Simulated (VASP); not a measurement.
# HgTe (Coloradoite): pressure against volume, fitted and tested on a withheld row

The database entry behind the starting cell differs from later determinations by our own check (about 0.5 % short), so it need not match the best structure at ambient conditions.

System: HgTe (Coloradoite), 1 Hg and 1 Te in the cell, space group F-43m. From the study “HgTe (Coloradoite) with PBEsol: from relaxation to properties”.

Method: PBEsol; plane waves and PAW (Hg, Te) (VASP 6.6.1). Settings shared by all rows: PAW datasets (Hg, Te), PAW release PBE 64, 6×6×6 k-mesh, ENCUT 400 eV, ISMEAR 0, SIGMA 0.05 eV. Spin-orbit coupling is left out, and with elements this heavy it would split and shift bands near the Fermi level. No search among competing phases was made, and a listed structure need not be the one stable at ambient conditions. All values are for a static lattice at zero temperature.

Each row is one run; the cell is scaled evenly and the fractional positions agree within 0.0002.

Computed values, one withheld:

| volume (Å³/atom) | pressure (GPa) |
| --- | --- |
| 32.522 | 3.083 |
| 33.214 | 1.937 |
| 33.906 | 0.922 |
| 34.598 | ? |
| 35.29 | -0.759 |
| 35.982 | -1.460 |
| 36.674 | -2.076 |

Q: Fit the rows given and predict the pressure at volume = 34.598 Å³/atom.

**Law.** The bulk modulus is B = −dP/d ln V, and it changes with volume, so the pressure is fitted as a parabola in u = ln(V/34.598). In symbols, P = c0 + c1 u + c2 u², with pressure in GPa.

**Fit.** Least squares on 6 rows gives c0 = 0.028105, c1 = -42.4191 and c2 = 110.458.

| volume (Å³/atom) | u | computed | fit | computed − fit |
| --- | --- | --- | --- | --- |
| 32.522 | -0.061879 | 3.083 | 3.0759 | 0.0071 |
| 33.214 | -0.040824 | 1.937 | 1.9439 | -0.0069 |
| 33.906 | -0.020204 | 0.922 | 0.9302 | -0.0082 |
| 35.29 | 0.019804 | -0.759 | -0.7686 | 0.0096 |
| 35.982 | 0.039223 | -1.460 | -1.4658 | 0.0058 |
| 36.674 | 0.058272 | -2.076 | -2.0687 | -0.0073 |

At V = 34.598, where u = 0, the slope gives B = −dP/d ln V = 42.4 GPa. The fit crosses zero pressure at u = 6.6e-4, V = 34.62 Å³/atom.

**Prediction.** At volume = 34.598 Å³/atom, u = 0, so the law predicts 0.0281 GPa. The computed value is 0.025 GPa, 0.0031 below the prediction. The row lies between fitted rows, so this is an interpolation. The miss is smaller than the rms residual of the fit, 0.0076.

Measured cost of this study's runs, whether or not they are used above (VASP, SCF, PBEsol, HgTe, 2 atoms, k-mesh 6×6×6, cutoff 400 eV): 7 runs, 3.8 to 5 s each, on 2 MPI ranks of Intel Xeon Platinum 8488C (Sapphire Rapids), shared host.

[Hosts, paths, dates, database ids (printed as entryN), source tags and the programs' standing remarks are cut or masked in the printed files.]

[A measured line is paired with the nearest computed mode of its activity, which favours agreement.]

[In band tables of VASP the shares of atoms and orbitals are scaled to a sum of 1 inside the atoms' spheres.]
